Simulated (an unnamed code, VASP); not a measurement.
**Zr32O63 (V_O): VASP beside the unnamed code**

Wanted: the spread between two codes on one cell, functional and k mesh. The cell is taken from a series of runs on this material, whose earlier steps may have relaxed, scaled, displaced or heated it; both programs get it as it stands.

Main program and level: unnamed code; plane waves, with VASP 6.6.1 beside it; PBE0 form with 20 % exact exchange.

### Step 1. The starting structure

The cell holds 95 atoms: 32 Zr and 63 O. Its edges and angles: a = 10.256 Å, b = 10.422 Å, c = 10.592 Å, α = 90.0°, β = 99.6°, γ = 90.0°. It derives from ZrO2 (ZrO2 (P2_1/c)). Nearest the centre at fractional (0.465, 0.418, 0.579): Zr6 at 2.16 Å, Zr32 at 2.16 Å, Zr1 at 2.23 Å, O38 at 2.36 Å, O80 at 2.50 Å, O47 at 2.65 Å, O89 at 2.74 Å, O73 at 2.75 Å. The cell carries charge +1.

### Step 2. The unnamed code: single point, PBE0 form with 20 % exact exchange

The unnamed code runs on its PAW soft_1 files.

A single point takes one fixed geometry, so differences don't come from the geometry; what else differs is listed under the comparison.

input.yaml reads:

```yaml
crystal:
  checkpoint: "../qp1_M1.relax.run"
  host: checkpoint
total_charge: 1
basis:
  ecutwfc: 420
  xc_grid: 2
hamiltonian:
  xc: { preset: pbe0, exx: 0.2 }
  pseudopotentials: { kind: paw, paw: { folder: soft_1 } }
kpoints:
  mp_grid: { grid: [1, 1, 1] }
magnetization:
  spin_polarized: true
  initial_magnetization: 1
  spin_locking: { lock_magnetization: hard }
scf:
  occupations: { method: fixed }
  max_iter: 60
output:
  forces: true
  charged_corrections:
    epsilon: [[5.4, 0.0, 0.17], [0.0, 5.46, 0.0], [0.17, 0.0, 5.07]]
    static_epsilon: [[23.33, 0.0, 1.23], [0.0, 21.49, 0.0], [1.23, 0.0, 17.1]]
    defect_position: [0.465011, 0.418238, 0.579327]
  eigenvalues: true
  eigenstates: { localisation: true }
  efg: {}
checkpoint:
  read: "../qp1_M1.relax.run"
  write: "../qp1_M1.a20.run"
  compress: false
  write_wavefunctions: false
  write_every: 100000
```

Launch:

```console
> dft run input.yaml --threads 32 --pin off --max-ram 84787MiB --backend cuda --events-out ev --progress --plain --runs-dir out --max-vram 78GiB
```

Numbers of over 12 decimals in the logs are rounded to 6 here.

The program printed:

```text
Warning: checkpoint.read: hamiltonian.xc differs: saved pbesol, current {"exchange":"pbe","correlation":"pbe","exx":{"coeff":0.2,"omega":null}}; the SCF iterates under this deck's functional from the saved state
crystal.checkpoint: the structure is that of <dir>, a `relax` run, at its step 6: its result, under pbesol at a charge of 1 e; 95 atoms read, 0 with a starting moment; this deck's functional is {"exchange":"pbe","correlation":"pbe","exx":{"coeff":0.2,"omega":null}}; crystal.structure_sha256 for this input is
Zr: output.efg is read without spin–orbit coupling, which moves field gradients at and beside such atoms by some per cent and up to a factor of two; PAW files take it under magnetization.noncollinear and magnetization.spin_orbit
Engine: dft, aarch64-unknown-linux-gnu
Pseudopotentials: kind: paw
Pseudopotential: Zr, paw, valence charge 12, recommended cutoff 420 eV (normal), soft_1/Zr.paw
Pseudopotential: O, paw, valence charge 6, recommended cutoff 420 eV (normal), soft_1/O.paw
Functional definition: unnamed
  parameter a_1 = 0.2
  exchange = (1 - a_1)*pbe_x + a_1*exact_x
  correlation = pbe_c
davidson cushion auto → on  (no smearing: the cushion is to keep the highest requested band from converging to the state above it; pin scf.eigensolver.cushion to override)
[...]
Crystal: 95 atoms, lattice volume = 1116.307 Å³
Basis set: ecut = 420 eV, 21833 PW (Γ), exchange–correlation on 144×144×144 points (8 copies of the dense FFT grid, shifted against one another)
Bands: 476, of which v1, the nominal top of the filled ones, is band 381 counted from 1 (380 counted from 0)
Symmetry: 1 space group operations
Space group: P1 (ITA 1), of the structure as read, at distance tolerance 1.0e-4 Å
Magnetic group: BNS 1.1 (UNI 1), of the structure as read, at distance tolerance 1.0e-4 Å
k-points: 1
Non-local potential: Zr, projectors of the file, l = 0: 3, l = 1: 2, l = 2: 2, l = 3: 1
Non-local potential: O, projectors of the file, l = 0: 2, l = 1: 2, l = 2: 1
PAW form: soft (Blöchl's): semilocal exchange-correlation on the pseudo side does not see the compensation charge
PAW frozen core: Zr, regenerated for the run's functional, and the local potential with it (the file was generated under x = pbe(κ = 0.804, μ = 0.219515), c = pbe(β = 0.066725))
PAW frozen core: O, regenerated for the run's functional, and the local potential with it (the file was generated under x = pbe(κ = 0.804, μ = 0.219515), c = pbe(β = 0.066725))
PAW one-centre angular grid: Zr, 590 points (default); XC on 64 Gauss nodes
PAW one-centre angular grid: O, 110 points (default); XC on 64 Gauss nodes
Initial density: read from a saved state, or passed on in memory by an earlier SCF of this step, an earlier step, the calling program or the single point that the run made first
Starting moments: Σ|m| = 1 μB on 95 of 95 sites; this step starts from the density that it was given
Initial wavefunctions: pseudopotential atomic-orbital guess
[...]
Functional: x = pbe(κ = 0.804, μ = 0.219515), c = pbe(β = 0.066725), warm-up for x = 0.8 pbe(κ = 0.804, μ = 0.219515) + 0.2 exact, c = pbe(β = 0.066725)
iter 1 solved again at ethr=4.09e-4 eV; its pass at ethr=1.00e-1 eV (dr2=3.11e0 eV) is discarded
SCF iter   1: F=—  HF=-169812.605376 eV  |Δ(HF+E_count)|=         —  Δρ=8.92e-3 (↑8.92e-3 ↓8.91e-3)  dr2=2.89e0  dr2_m=6.70e-5  M=1.000 μB ∫|m|=1.039 μB  Hψ=6201
preconditioner: auto → none  [insulator: Δε(μ)=1.255 eV  Ē_g=16.863 eV  n_scr=316 (ndim 8)  ℏωp=29.3 eV  f_vac=0.023]
iter 2 solved again at ethr=7.81e-6 eV; its pass at ethr=3.79e-4 eV (dr2=5.94e-2 eV) is discarded
[...]
SCF iter   7: F=-169811.923795 eV  HF=-169811.923835 eV  |Δ(HF+E_count)|=   9.25e-5  Δρ=2.84e-5 (↑2.83e-5 ↓2.84e-5)  dr2=4.53e-5  dr2_m=6.25e-8  M=1.000 μB ∫|m|=1.043 μB  Hψ=2399
SCF 1 stopped early in 7 iterations: F = -169811.923795 eV  dr2 = 4.53e-5
  greatest PAW one-centre occupation: 0.997 electrons in one spin orbital (limit 2), on the Zr atom at site 0 (counted from 0), in its partial waves of l = 0
[...]
hybrid outer 1: dexx = +3.650e-1 eV, tail = 3.07e-4 eV
[...]
SCF iter   7: F=-169864.307883 eV  HF=-169864.307883 eV  |Δ(HF+E_count)|=   1.46e-9  Δρ=1.41e-7 (↑1.41e-7 ↓1.35e-7)  dr2=6.73e-10  dr2_m=7.03e-11  M=1.000 μB ∫|m|=1.050 μB sched 1.00e-12)  Hψ=2270
SCF 3 converged in 7 iterations: F = -169864.307883 eV  dr2 = 6.73e-10
  Residual-converged pass: ⟨swp⟩=3.0  Hψ=1922  notcnv=0  max |occ|·‖R‖ = 2.7e-7 eV (tolerance 2.7e-7 eV)  dr2=6.75e-10  dr2_m=7.13e-11  dr2_onsite=3.87e-11  max |Δocc| = 0.0e0
hybrid outer 2: dexx = +4.631e-6 eV, tail = 2.29e-8 eV, Δε = 1.63e-3 eV (about 1.73e-5 eV left of the loop's levels), ΔF = 1.93e-3 eV/Å (tail 1.23e-4)
this state was not tested for a lower state beside it, because the functional holds exact exchange (a hybrid, or Hartree-Fock), whose exchange loop this test does not read (fock_operator); the stability check (scf.self_checks: high) cannot read this state: a pseudopotential is PAW: the check reads norm-conserving sets alone
hybrid SCF converged: 2 outer / 14 inner (+7 warm-up), last move |dexx| = 4.63e-6 eV, tail = 2.29e-8 eV
Magnetization: 1.0000 μB (381.0000 up, 380.0000 down)
Absolute magnetization: 1.0559 μB (∫|ρ↑−ρ↓|, with the PAW one-centre terms)
Spin contamination: 0.0015 ħ² per cell (⟨S²⟩ above its minimum at these occupations)
Per-site moments (μB) at R_I (Å): [(0.058244, 0.842573), (0.00106611, 0.844611), (0.0015789, 0.845728), (9.42422747311258e-5, 0.845422), (9.289074704176375e-5, 0.845728), (0.000407586, 0.845422), (0.000216421, 0.884044), (0.00214395, 0.888283), (0.0001019, 0.88683043
Free energy (F): -169864.307883 eV
Frozen-core exchange: fock
Harris-Foulkes:  -169864.307883 eV  (|F-HF|=4.66e-10)
Internal energy: -169864.307883 eV  (E = F + TS)
E sigma→0 (E₀):  -169864.307883 eV
Fermi energy:    12.289884 (↑ 12.289884, ↓ 9.376710) eV
--- Per-component energies (eV) ---
  E_band       = -4378.961080
  E_kinetic    = 20852.569756
  E_local      = -39758.506634  (includes V_loc(G=0)·N_el)
  E_nonlocal   = 5507.434568
  E_hartree    = 13935.495728
  E_xc         = -7792.963018
  E_vxc        = -9560.747697  (∫ρ·V_xc dr)
  E_exx        = -2050.172186  (= α·E_x^exact, valence–valence)
  E_paw        = -104809.597158  (= ΣΔE_a)
  E_vpaw       = -5190.409408  (= ΣTr[D̂ρ^β])
  E_aug_tail   = 0.047933  (compensation charges beyond the density's cutoff)
  E_ewald      = -55737.550182
  E_core_change = -11.066690  (= ΣΔE_core)
  E_smearing   = -0.000000  (= −TS)
  E_closure    = 0.000001  (closes the sum)
  E_deformation_potential = 20.338700  (in the stress; not in F)
  Σ components = -169864.307883   (vs F -169864.307883, Δ=0.00e0)
--- Forces (eV/Å), atoms counted from 1 ---
  atom   1  Zr     0.19429967    -0.01722672     0.09693692
  atom   2  Zr     0.17634766    -0.04139707     0.04969469
  atom   3  Zr    -0.15798470    -0.00470364    -0.08349282
  atom   4  Zr    -0.16554583    -0.03520845    -0.06070283
  atom   5  O      0.03591910     0.01723560     0.03618103
  atom   6  O      0.04625312    -0.00156678     0.03076975
  [... 89 more lines of this table ...]
  max |Σ_I F_I| component: 1.91e-5 eV/Å
--- PAW observables at the nuclei: V_zz in 10²¹ V/m², potentials from the cell's mean, atoms counted from 1 ---
  atom   1  Zr V_zz =   +10.268790   η = 0.8269   by run symmetry: allowed
            electrostatic potential = -5925.122263 V   contact ρ = 508241.540262 e/Å³   contact ρ_s (e/Å³): all electrons +0.468331, valence +0.565072
  atom   2  Zr V_zz =    +5.350596   η = 0.4045   by run symmetry: allowed
            electrostatic potential = -5925.011992 V   contact ρ = 508242.878905 e/Å³   contact ρ_s (e/Å³): all electrons +0.055201, valence +0.056257
  atom   3  Zr V_zz =    +6.370852   η = 0.8155   by run symmetry: allowed
            electrostatic potential = -5924.901534 V   contact ρ = 508242.725324 e/Å³   contact ρ_s (e/Å³): all electrons +0.132993, valence +0.133902
  [... 184 more lines of this table ...]
--- Charged-cell corrections in eV (Makov–Payne, q = +1.000 e, ε = [[5.400, 0.000, 0.170], [0.000, 5.460, 0.000], [0.170, 0.000, 5.070]] of the electrons, [[23.330, 0.000, 1.230], [0.000, 21.490, 0.000], [1.230, 0.000, 17.100]] with the ions) ---
  F (periodic)     = -169864.307883  (uncorrected; the corrections below are reported, never added to it)
  E_corr1          = +0.371508  (monopole, q²α_M/2ε̄L, of the cell on which ε is isotropic)
  F Makov-Payne    = n/a  (the rows are of the electrons' constant alone; dft place-levels tells what screens the charge)
  no potential alignment in this run, which stands beside a crystal: run the host's input off dft write-host-input, and read the two finished runs by dft place-levels (neither reads a slab, a wire or a sheet, whose cell leaves a vacuum)
--- Band table (eV) ---
  k-point 0 ↑: bands = ["-40.5218", "-40.4222", "-40.4170", "-40.3939", "-40.3716", "-40.3631", "-40.3553", "-40.3436", "-40.3406", "-40.3386", "-40.3342", "-40.3332", "-40.3270", "-40.3249", "-40.322
  k-point 0 ↓: bands = ["-40.4561", "-40.4139", "-40.3967", "-40.3708", "-40.3620", "-40.3543", "-40.3431", "-40.3402", "-40.3372", "-40.3352", "-40.3330", "-40.3248", "-40.3239", "-40.3219", "-40.319
```

Wall time 20 s (1 × NVIDIA GB200 (shared by up to 2 runs) with 32 threads of Arm Neoverse V2, shared host); peak memory 2.5 GiB.

Reading the cycles: dr2 is the Hartree energy of the density residual (eV), the measure of convergence; HF is the Harris–Foulkes estimate of the energy, which meets the free energy F at convergence.

### Step 3. VASP: single point, PBE0 form with 20 % exact exchange

The same cell, functional and mesh now go to VASP, with its own data sets.

Lines of VASP's logs that name or quote its potential files are left out.

The run reads the wave functions of an earlier VASP run, which isn't shown here.

INCAR reads:

```
SYSTEM = Zr32O63
PREC = Accurate
ENCUT = 520
EDIFF = 1E-06
NELM = 100
ISMEAR = 0
SIGMA = 0.01
LREAL = Auto
ALGO = Normal
LHFCALC = .TRUE.
AEXX = 0.2
GGA = PE
LASPH = .TRUE.
NELECT = 761
NBANDS = 447
ISPIN = 2
MAGMOM = 0.06 0 0 0 0 0.04 0 0 0 0 0 0 0 0 0 -0 0 0 -0 0 0 0 0 0 -0 0 0 0 0 0 0 0.07 0 0 0 0 0 0.01 0 -0 0 0 -0 -0 0.01 -0 0.01 0 0 -0 0 0.01 -0 -0 0 0 0 0 0 0 -0 -0 -0 0 -0 0 0 -0 0 0 -0 -0 0.01 0 -0 0 0 -0 -0 0 0 0 0 0 0 0 0 0 0 0.01 -0 0 -0 0 0
LMAXMIX = 4
PRECFOCK = Fast
LORBIT = 11
LWAVE = .FALSE.
LCHARG = .FALSE.
ISIF = 2
NUPDOWN = 1
```

POSCAR reads:

```
Zr32O63
1.0
   10.2558166326      0.0000000000     -0.0142250002
    0.0000000000     10.4224558418      0.0000000000
   -1.7533992534      0.0000000000     10.4458632085
Zr O
32 63
Direct
    0.3588900000      0.4829900000      0.3888400000
    0.3606600000      0.2707700000      0.1454000000
    0.1399800000      0.2273900000      0.3545700000
[... 1 atom line left out ...]
    0.3609800000      0.4792400000      0.8954000000
    0.3560700000      0.2638800000      0.6489800000
[... 2 atom lines left out ...]
    0.3615300000      0.9771200000      0.3950200000
[... 1 atom line left out ...]
    0.1371400000      0.7290000000      0.3543800000
[... 2 atom lines left out ...]
    0.3614200000      0.7710400000      0.6453800000
[... 1 atom line left out ...]
    0.1391100000      0.5224600000      0.6055400000
    0.8630200000      0.4770400000      0.3943200000
[... 1 atom line left out ...]
    0.6375800000      0.2284600000      0.3553400000
[... 1 atom line left out ...]
    0.8612400000      0.4786000000      0.8958300000
    0.8619700000      0.2709800000      0.6446500000
    0.6389400000      0.2301300000      0.8533000000
    0.6381500000      0.0214700000      0.6038600000
[... 2 atom lines left out ...]
    0.6378900000      0.7273900000      0.3552100000
[... 3 atom lines left out ...]
    0.6380300000      0.7278000000      0.8555500000
    0.6479300000      0.5254600000      0.6062400000
[... 3 atom lines left out ...]
    0.2230700000      0.3789500000      0.2390200000
    0.2758800000      0.1207700000      0.2606400000
    0.2421200000      0.3705400000      0.4947500000
    0.4646500000      0.3331300000      0.3330000000
[... 3 atom lines left out ...]
    0.2742500000      0.1260000000      0.5099800000
    0.2230600000      0.3784900000      0.7402500000
    0.2766500000      0.1225900000      0.7597300000
[... 1 atom line left out ...]
    0.4683600000      0.3415600000      0.8180600000
    0.0373900000      0.5795500000      0.4205100000
[... 3 atom lines left out ...]
    0.2742800000      0.6220500000      0.2585600000
[... 1 atom line left out ...]
    0.4646600000      0.8301000000      0.3294500000
[... 3 atom lines left out ...]
    0.2771900000      0.6276400000      0.5099500000
[... 1 atom line left out ...]
    0.2752800000      0.6215500000      0.7604000000
[... 3 atom lines left out ...]
    0.5350400000      0.0800800000      0.4199100000
[... 2 atom lines left out ...]
    0.7255800000      0.3777000000      0.2401500000
[... 1 atom line left out ...]
    0.7244200000      0.3720800000      0.4903800000
[... 2 atom lines left out ...]
    0.5327100000      0.0864100000      0.9198200000
    0.5349100000      0.1743800000      0.6648100000
    0.7754000000      0.1290900000      0.5098000000
    0.7239900000      0.3804600000      0.7383700000
    0.7736400000      0.1218600000      0.7598800000
    0.7236700000      0.3709400000      0.9890600000
[... 2 atom lines left out ...]
    0.5349300000      0.5784800000      0.4278800000
[... 7 atom lines left out ...]
    0.5331900000      0.5850100000      0.9247100000
    0.5315300000      0.6584400000      0.6737200000
    0.7770400000      0.6294400000      0.5108400000
[... 1 atom line left out ...]
    0.7772200000      0.6230100000      0.7605500000
[... 2 atom lines left out ...]
    0.9642900000      0.9188200000      0.5782300000
```

KPOINTS reads:

```
Automatic mesh
0
Gamma
1 1 1
0 0 0
```

The projector-augmented-wave data sets are Zr_sv and O (PBE family, release 64).

Launch:

```console
> export OMP_NUM_THREADS=3
> mpirun -np 1 vasp_gam
```

The program printed:

```text
[banner, memory and clock lines left out]
running    1 mpi-ranks, on    1 nodes
[...]
Offloading initialized ...    1 GPUs detected
[...]
LDA part: xc-table for (Slater+PW92), standard interpolation
 found WAVECAR, reading the header
 POSCAR, INCAR and KPOINTS ok, starting setup
[...]
reading WAVECAR
 the WAVECAR file was read successfully
 initial charge from wavefunction
 entering main loop
       N       E                     dE             d eps       ncg     rms          rms(c)
DAV:   1    -0.112532661665E+04   -0.11253E+04   -0.19766E+01  1960   0.829E+00    0.127E+01
DAV:   2    -0.112518797715E+04    0.13864E+00   -0.11439E+00  1936   0.236E+00    0.834E+00
DAV:   3    -0.112502652069E+04    0.16146E+00   -0.55545E-01  2112   0.136E+00    0.404E+00
DAV:   4    -0.112502027909E+04    0.62416E-02   -0.90131E-02  2328   0.463E-01    0.202E+00
[...]
DAV:  14    -0.112501141331E+04   -0.18870E-05   -0.37878E-07  1088   0.115E-03    0.550E-03
DAV:  15    -0.112501141442E+04   -0.11167E-05   -0.21515E-07  1056   0.831E-04    0.326E-03
DAV:  16    -0.112501141504E+04   -0.61050E-06   -0.13630E-07  1072   0.602E-04
   1 F= -.11250114E+04 E0= -.11250114E+04  d E =-.106523E-49  mag=     1.0000
```

Parts of OUTCAR (step 3):

```text
  FREE ENERGIE OF THE ION-ELECTRON SYSTEM (eV)
  ---------------------------------------------------
  free  energy   TOTEN  =     -1125.0114150354 eV

  energy  without entropy=    -1125.0114150354  energy(sigma->0) =    -1125.01141504

 magnetization (x)
# of ion       s       p       d       tot
------------------------------------------
    1        0.004   0.007   0.108   0.119
    2        0.000   0.000   0.002   0.002
    3        0.001   0.000   0.003   0.004
    4        0.000  -0.000   0.000   0.000
    5        0.000  -0.000   0.001   0.001
    6        0.006   0.007   0.073   0.086
    7        0.000  -0.000   0.001   0.001
    8       -0.000  -0.000   0.000   0.000
    9        0.000  -0.000  -0.000   0.000
   10        0.000   0.000   0.001   0.001
   11        0.000   0.000   0.001   0.002
   12       -0.000   0.000   0.001   0.001
   13        0.000   0.000   0.002   0.003
[...]
--------------------------------------------------
tot          0.030   0.085   0.331   0.446
```

The run ends at a pressure of 0.55 GPa, with forces up to 0.23 eV/Å.

### Step 4. Differences

Known differences besides the potentials themselves: exact exchange at q = 0 is treated differently, which shows on coarse meshes; VASP keeps PBE cores, the unnamed code makes them for the functional; fixed occupations in the unnamed code, narrow Gaussian smearing in VASP; the cutoff is 420 eV in the unnamed code and 520 eV in VASP (PREC = Accurate, projectors in real space); VASP takes a coarser grid for exact exchange (PRECFOCK = Fast); site moments are counted in spheres of each program's own size. Total energies have different zeros and are not compared.

Compared:

| quantity | unnamed code | VASP | difference |
| --- | --- | --- | --- |
| total moment, fixed by the input (μB) | 1.00 | 1.00 | 0.00 |
| moment on Zr32 (μB) | 0.07 | 0.14 | -0.07 |
| moment on Zr1 (μB) | 0.06 | 0.12 | -0.06 |
| moment on Zr6 (μB) | 0.04 | 0.09 | -0.04 |

Forces on 9 of the 95 atoms, those with the largest forces and the largest differences (eV/Å; atoms numbered as in POSCAR):

| atom | unnamed code x, y, z | VASP x, y, z |
| --- | --- | --- |
| Zr1 | 0.194, -0.017, 0.097 | 0.171, -0.008, 0.109 |
| Zr2 | 0.176, -0.041, 0.050 | 0.147, -0.057, 0.048 |
| Zr3 | -0.158, -0.005, -0.083 | -0.127, 0.023, -0.067 |
| Zr5 | 0.168, 0.056, 0.058 | 0.141, 0.072, 0.050 |
| Zr8 | -0.162, -0.051, -0.067 | -0.131, -0.067, -0.055 |
| Zr11 | -0.168, 0.057, -0.073 | -0.136, 0.071, -0.065 |
| Zr16 | -0.149, -0.038, -0.047 | -0.117, -0.061, -0.042 |
| Zr21 | 0.168, 0.029, 0.073 | 0.139, 0.048, 0.064 |
| Zr32 | -0.196, -0.062, -0.053 | -0.199, -0.108, -0.048 |

The forces differ by 14 meV/Å r.m.s., which is 25.5 % of the r.m.s. force of 0.055 eV/Å (both taken over all components). The cell carries a charge of +1 e against a uniform background, so its pressure also hangs on how the neutralising background is counted, and in a defect's cell a gap may be the spacing between its levels.

### Step 5. Results

| Quantity | Value |
| --- | --- |
| r.m.s. force difference (single point, PBE0 form with 20 % exact exchange) | 14 meV/Å |

What this shows: The r.m.s. force difference is 14 meV/Å (single point, PBE0 form with 20 % exact exchange), beyond the 12 meV/Å picked in this series as the mark of a large difference. What causes the difference of the single point, PBE0 form with 20 % exact exchange pair stays open here. Such differences can come from data sets, numerical settings and the points named under the comparisons, not from the functional's error against experiment.

[Lines on the potential files, build, host, timing and source positions are cut from VASP's logs without a mark.]

[Logs are printed without paths, hosts, clocks, repeated set-up lines and the standing remarks that a program may print on its own settings, such as how far it seeks lower states.]

[Hosts, paths, dates, database ids (printed as entryN), source tags and the programs' standing remarks are cut or masked in the printed files.]

[VASP runs that did not converge can be left out without a line of their own.]
